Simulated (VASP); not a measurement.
**CaPb3: equation of state with PBE**

CaPb3:

```
Pb Ca
1.0
     4.89100    0.00000    0.00000
     0.00000    4.89100    0.00000
     0.00000    0.00000    4.89100
Pb Ca
3 1
Direct
  0.50000 0.50000 0.00000
  0.50000 0.00000 0.50000
  0.00000 0.50000 0.50000
  0.00000 0.00000 0.00000
```

```json
{"Program": "VASP 6.6.1", "Task": "equation of state", "Functional": "PBE", "Potentials or basis": "VASP PAW PBE potentials, release 64 (Pb_d, Ca_sv)", "Cutoff": "520 eV", "k mesh": "6 × 6 × 6", "Occupations": "fermi-dirac, width 0.05 eV", "Spin": "no spin polarisation"}
```

```
Equilibrium volume                      : 30.57 Å³/atom
Bulk modulus                            : 37 GPa
Pressure derivative of the bulk modulus : 4.9
```

Energy against volume, from the lowest point:
```csv
volume (Å³/atom),energy (meV/atom)
27.495,44.17
28.080,27.76
28.665,15.57
29.250,7.15
29.835,2.08
30.420,0.00
31.006,0.62
```

All runs of the series together: 4.8 min on 1 thread of Intel(R) Xeon(R) Platinum 8559C (Emerald Rapids), on a shared host.

The run has no spin-orbit coupling, so splittings on Pb are missing. Zero-point motion and thermal expansion aren't in these numbers.
